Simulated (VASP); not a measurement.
# Nd3Hf (Pm-3m) in VASP: runs at scaled volumes

Single points of Nd3Hf at other volumes, in PBE.

All numbers are computed with VASP 6.6.1; they aren't measurements. Logs are shortened: lines on timing, memory, paths and dates and some standing lists are left out, and cuts for length are marked.

## Step 1: The undisturbed crystal

The structure is cubic, space group Pm-3m (No. 221). The conventional cell has a = 5.001 Å, b = 5.001 Å, c = 5.001 Å, α = 90.00°, β = 90.00°, γ = 90.00°. Around Hf (site symmetry m-3m) lie 12 Nd at 3.54 Å. Nd (site symmetry 4/mmm) is surrounded by 4 Hf at 3.54 Å and 8 Nd at 3.54 Å.

The cell comes from a database or a generator and needn't be the stable form of this composition.

## Step 2: Equation of state, PBE, collinear spin, ferromagnetic start, 29.38 Å³/atom (volume scaled by 0.94)

Input file INCAR:

```
SYSTEM = Nd3Hf
PREC     = Accurate       ! precision mode
ENCUT    = 520            ! plane-wave cutoff, eV
EDIFF    = 1E-7           ! SCF threshold, eV
ISMEAR   = -1             ! smearing method
SIGMA    = 0.05           ! smearing width, eV
LREAL    = .False.        ! projectors in reciprocal space
LASPH    = .True.         ! aspherical terms in the spheres
NELM     = 120            ! most SCF steps
ALGO     = Normal         ! electronic algorithm
ISIF     = 2              ! what is computed and relaxed
LWAVE    = .False.        ! write WAVECAR
LCHARG   = .False.        ! write CHGCAR
ISPIN    = 2              ! spin polarisation
MAGMOM   = 0 3 3 3        ! initial moments
LORBIT   = 11             ! projections on sites
LMAXMIX  = 6              ! l up to which the mixer works
GGA      = PE             ! functional
NBANDS   = 38             ! bands
```

Input file KPOINTS:

```
regular mesh
0
Gamma
  6 6 6
  0 0 0
```

Input file POSCAR:

```
Nd3Hf
1.0
    4.8984487446      0.0000000000      0.0000000000
    0.0000000000      4.8984487446      0.0000000000
    0.0000000000      0.0000000000      4.8984487446
Hf Nd
1 3
Direct
    0.0000000000      0.0000000000      0.0000000000
    0.5000000000      0.5000000000      0.0000000000
    0.5000000000      0.0000000000      0.5000000000
    0.0000000000      0.5000000000      0.5000000000
```

Potentials or basis: VASP PAW PBE potentials, release 64 (Hf_pv, Nd).

Launch:

```
$ cat potpaw_PBE.64/Hf_pv/POTCAR potpaw_PBE.64/Nd/POTCAR > POTCAR
$ mpirun -np 1 vasp_std > vasp.out
```

OUTCAR:

```text
SYSTEM = Nd3Hf
   PREC = Accurate
   ENCUT = 520
   EDIFF = 1E-7
   ISMEAR = -1
   LREAL = .False.
   LASPH = .True.
   NELM = 120
   ISIF = 2
   ISPIN = 2
   LORBIT = 11
   GGA = PE

 Found     20 irreducible k-points:

 Following reciprocal coordinates:
            Coordinates               Weight
  0.000000  0.000000  0.000000      1.000000
  0.166667  0.000000  0.000000      6.000000
  0.333333  0.000000  0.000000      6.000000
  0.500000  0.000000  0.000000      3.000000
  0.166667  0.166667  0.000000     12.000000
  0.333333  0.166667  0.000000     24.000000
   k-points           NKPTS =     20   k-points in BZ     NKDIM =     20   number of bands    NBANDS=     38
   number of dos      NEDOS =    301   number of ions     NIONS =      4
   total plane-waves  NPLWV =  46656
   dimension x,y,z NGX =    36 NGY =   36 NGZ =   36
   dimension x,y,z NGXF=    72 NGYF=   72 NGZF=   72
   ions per type =               1   3
   NGX,Y,Z   is equivalent  to a cutoff of  12.22, 12.22, 12.22 a.u.
   NGXF,Y,Z  is equivalent  to a cutoff of  24.44, 24.44, 24.44 a.u.
 SYSTEM =  Nd3Hf
   PREC   = accura    normal or accurate (medium, high low for compatibility)
   ISTART =      0    job   : 0-new  1-cont  2-samecut
   ICHARG =      2    charge: 1-file 2-atom 10-const
   ISPIN  =      2    spin polarized calculation?
   LNONCOLLINEAR =      F non collinear calculations
   LSORBIT =      F    spin-orbit coupling
   LASPH  =      T    aspherical Exc in radial PAW
   ENCUT  =  520.0 eV  38.22 Ry    6.18 a.u.   9.11  9.11  9.11*2*pi/ulx,y,z
   NELM   =    120;   NELMIN=  2; NELMDL= -5     # of ELM steps
   EDIFF  = 0.1E-06   stopping-criterion for ELM
   LREAL  =      F    real-space projection
   EDIFFG = 0.1E-05   stopping-criterion for IOM
   NSW    =      0    number of steps for IOM
   IBRION =     -1    ionic relax: 0-MD 1-quasi-New 2-CG
   NFREE  =      0    steps in history (QN), initial steepest desc. (CG)
   ISIF   =      2    stress and relaxation
   ISYM   =      2    0-nonsym 1-usesym 2-fastsym
   POTIM  = 0.5000    time-step for ionic-motion
   TEBEG  =    0.0;   TEEND  =   0.0 temperature during run
   PSTRESS=    0.0 pullay stress
   NELECT =      52.0000    total number of electrons
   NUPDOWN=      -1.0000    fix difference up-down
   EMIN   =  10.00;   EMAX   =-10.00  energy-range for DOS
   EFERMI =   0.00;   METHOD = LEGACY
   ISMEAR =    -1;   SIGMA  =   0.05  broadening in eV -4-tet -1-fermi 0-gaus
   EFERMI_NEDOS =   21; number of points for ismear=-14 and -15
   IALGO  =     38    algorithm
   IMIX   =      4    mixing-type and parameters
     AMIX     =   0.40;   BMIX     =  1.00
     AMIX_MAG =   1.60;   BMIX_MAG =  1.00
  volume/ion in A,a.u.               =      29.38       198.30
  Fermi-wavevector in a.u.,A,eV,Ry     =   1.247433  2.357307 21.171892  1.556090
  Thomas-Fermi vector in A             =   2.381566
   LORBIT       =     11    0 simple, 1 ext, 2 COOP (PROOUT), +10 PAW based schemes
   GGA     = PE    functional components
   LHFCALC =     F    Hartree Fock is set to
   AEXX    =    0.0000 exact exchange contribution
   IVDW    =     0    specifies the selected vdW correction
   LEPSILON=     F    determine dielectric tensor
   LRPA    =     F    only Hartree local field effects (RPA)
 spin polarized calculation
  energy-cutoff  :      520.00
  volume of cell :      117.54
 maximum number of plane-waves:      3188
   NGX = 19   NGY = 19   NGZ = 19

 number of electron      52.0000027 magnetization       9.4304096

 number of electron      52.0000005 magnetization      11.6309605

 Free energy of the ion-electron system (eV)
  ---------------------------------------------------
  ext. energy  EPLUGINS =         0.00000000
  ---------------------------------------------------
  free energy    TOTEN  =       -28.75071527 eV

  energy without entropy =      -28.65211763  energy(sigma->0) =      -28.70141645

 E-fermi :   5.0055     XC(G=0): -10.4699

 val. band max:        5.0010194625   @ k =   0.5000   0.3333   0.0000
 cond. band min:       5.0083296613   @ k =   0.5000   0.3333   0.3333
 fundamental gap:      0.0073101988
 Fermi energy:         5.0054569275

 spin component 1

 k-point     1 :       0.0000    0.0000    0.0000
  band No.  band energies     occupation
      1     -32.1573      1.00000
      2     -31.9038      1.00000
      3     -31.9038      1.00000
      4     -25.9538      1.00000
      5     -25.9538      1.00000
      6     -25.9538      1.00000
[... 30 lines left out ...]
     37       5.4123      0.00029
     38       5.4534      0.00013

 k-point     2 :       0.1667    0.0000    0.0000
  band No.  band energies     occupation
      1     -32.1430      1.00000
      2     -31.9191      1.00000
      3     -31.9035      1.00000
      4     -25.9536      1.00000
      5     -25.9536      1.00000
      6     -25.9532      1.00000
[... 30 lines left out ...]
     37       5.4062      0.00033
     38       5.4415      0.00016

 k-point     3 :       0.3333    0.0000    0.0000
  band No.  band energies     occupation
      1     -32.1053      1.00000
      2     -31.9583      1.00000
      3     -31.9030      1.00000
      4     -25.9532      1.00000
      5     -25.9532      1.00000
      6     -25.9521      1.00000
[... 30 lines left out ...]
     37       5.3795      0.00056
     38       5.3800      0.00056

 k-point     4 :       0.5000    0.0000    0.0000
  band No.  band energies     occupation
      1     -32.0752      1.00000
      2     -31.9892      1.00000
      3     -31.9027      1.00000
      4     -25.9530      1.00000
      5     -25.9530      1.00000
      6     -25.9515      1.00000
[... 30 lines left out ...]
     37       5.3643      0.00076
     38       5.3788      0.00057

 k-point     5 :       0.1667    0.1667    0.0000
  band No.  band energies     occupation
      1     -32.1291      1.00000
      2     -31.9252      1.00000
      3     -31.9115      1.00000
      4     -25.9539      1.00000
      5     -25.9534      1.00000
      6     -25.9526      1.00000
[... 30 lines left out ...]
     37       5.4034      0.00035
     38       5.4203      0.00025

 k-point     6 :       0.3333    0.1667    0.0000
  band No.  band energies     occupation
      1     -32.0931      1.00000
      2     -31.9592      1.00000
      3     -31.9142      1.00000
      4     -25.9537      1.00000
      5     -25.9530      1.00000
      6     -25.9522      1.00000
[... 30 lines left out ...]
     37       5.3891      0.00047
     38       5.4262      0.00022

 [... further k-points ...]

 spin component 2

 k-point     1 :       0.0000    0.0000    0.0000
  band No.  band energies     occupation
      1     -30.6080      1.00000
      2     -30.3317      1.00000
      3     -30.3317      1.00000
      4     -25.8549      1.00000
      5     -25.8549      1.00000
      6     -25.8549      1.00000
[... 30 lines left out ...]
     37       7.3245      0.00000
     38       7.5310      0.00000

 k-point     2 :       0.1667    0.0000    0.0000
  band No.  band energies     occupation
      1     -30.5923      1.00000
      2     -30.3485      1.00000
      3     -30.3314      1.00000
      4     -25.8547      1.00000
      5     -25.8547      1.00000
      6     -25.8541      1.00000
[... 30 lines left out ...]
     37       7.3423      0.00000
     38       7.4525      0.00000

 k-point     3 :       0.3333    0.0000    0.0000
  band No.  band energies     occupation
      1     -30.5516      1.00000
      2     -30.3912      1.00000
      3     -30.3309      1.00000
      4     -25.8543      1.00000
      5     -25.8543      1.00000
      6     -25.8525      1.00000
[... 30 lines left out ...]
     37       7.3783      0.00000
     38       7.3803      0.00000

 k-point     4 :       0.5000    0.0000    0.0000
  band No.  band energies     occupation
      1     -30.5191      1.00000
      2     -30.4248      1.00000
      3     -30.3306      1.00000
      4     -25.8542      1.00000
      5     -25.8542      1.00000
      6     -25.8517      1.00000
[... 30 lines left out ...]
     37       7.3231      0.00000
     38       7.4144      0.00000

 k-point     5 :       0.1667    0.1667    0.0000
  band No.  band energies     occupation
      1     -30.5773      1.00000
      2     -30.3552      1.00000
      3     -30.3401      1.00000
      4     -25.8548      1.00000
      5     -25.8545      1.00000
      6     -25.8535      1.00000
[... 30 lines left out ...]
     37       7.3773      0.00000
     38       7.4335      0.00000

 k-point     6 :       0.3333    0.1667    0.0000
  band No.  band energies     occupation
      1     -30.5383      1.00000
      2     -30.3923      1.00000
      3     -30.3430      1.00000
      4     -25.8545      1.00000
      5     -25.8542      1.00000
      6     -25.8527      1.00000
[... 30 lines left out ...]
     37       7.3912      0.00000
     38       7.4364      0.00000

 [... further k-points ...]
[... 5 lines left out ...]
  --------------------------------------------------------------------------------------
  -------------------------------------------------------------------------------------
  Total       -0.1430378     -0.1430378     -0.1430378     -0.0000000      0.0000000     -0.0000000
  in kB       -1.9497803     -1.9497803     -1.9497803     -0.0000000      0.0000000     -0.0000000
  external PRESSURE =      -1.9497803 kB  Pullay stress =       0.0000000 kB

 VOLUME and BASIS-vectors are now :
 -----------------------------------------------------------------------------
  energy-cutoff  :      520.00
  volume of cell :      117.54
      direct lattice vectors                 reciprocal lattice vectors
     4.898448745  0.000000000  0.000000000     0.204146262  0.000000000  0.000000000
     0.000000000  4.898448745  0.000000000     0.000000000  0.204146262  0.000000000
     0.000000000  0.000000000  4.898448745     0.000000000  0.000000000  0.204146262

 POSITION                                       TOTAL-FORCE (eV/Angst)
 -----------------------------------------------------------------------------------
      0.00000      0.00000      0.00000         0.000000      0.000000      0.000000
      2.44922      2.44922      0.00000         0.000000      0.000000      0.000000
      2.44922      0.00000      2.44922         0.000000      0.000000      0.000000
      0.00000      2.44922      2.44922         0.000000      0.000000      0.000000
 -----------------------------------------------------------------------------------
    total drift:                                0.000000      0.000000      0.000000

  FREE ENERGIE OF THE ION-ELECTRON SYSTEM (eV)
  ---------------------------------------------------
  free  energy   TOTEN  =       -28.7507152677 eV

  energy  without entropy=      -28.6521176258  energy(sigma->0) =      -28.70141645

 total charge

# of ion       s       p       d       f       tot
--------------------------------------------------
    1        0.422   6.203   1.459   0.000   8.084
    2        2.025   5.337   0.641   3.224  11.227
    3        2.025   5.337   0.641   3.224  11.227
    4        2.025   5.337   0.641   3.224  11.227
--------------------------------------------------
tot          6.497  22.215   3.383   9.671  41.766

 magnetization (x)

# of ion       s       p       d       f       tot
--------------------------------------------------
    1       -0.003   0.054   0.167   0.000   0.217
    2       -0.006  -0.094   0.147   3.158   3.204
    3       -0.006  -0.094   0.147   3.158   3.204
    4       -0.006  -0.094   0.147   3.158   3.204
--------------------------------------------------
tot         -0.023  -0.229   0.607   9.473   9.829
```

Run time: 4.1 min. Hardware: 1 thread of Intel Xeon 6975P-C (Granite Rapids), shared host; peak memory 0.34 GiB.

What came out:

| Quantity | Value |
| --- | --- |
| Free energy | -28.7507 eV |
| Pressure | -0.2 GPa |
| Band gap on the k mesh | none (metal or under the smearing width) |
| Net moment | 11.63 μB per cell |
| Site moments | Hf +0.22; Nd +3.20 μB |
| Valence electrons inside the program's atomic spheres | Hf 8.08; Nd 11.23 |

Caveat: the magnetic or orbital state may not be the lowest; without U or exact exchange the f levels are misplaced, which can close gaps and shift moments and volumes.

[end of part 1 of 2]
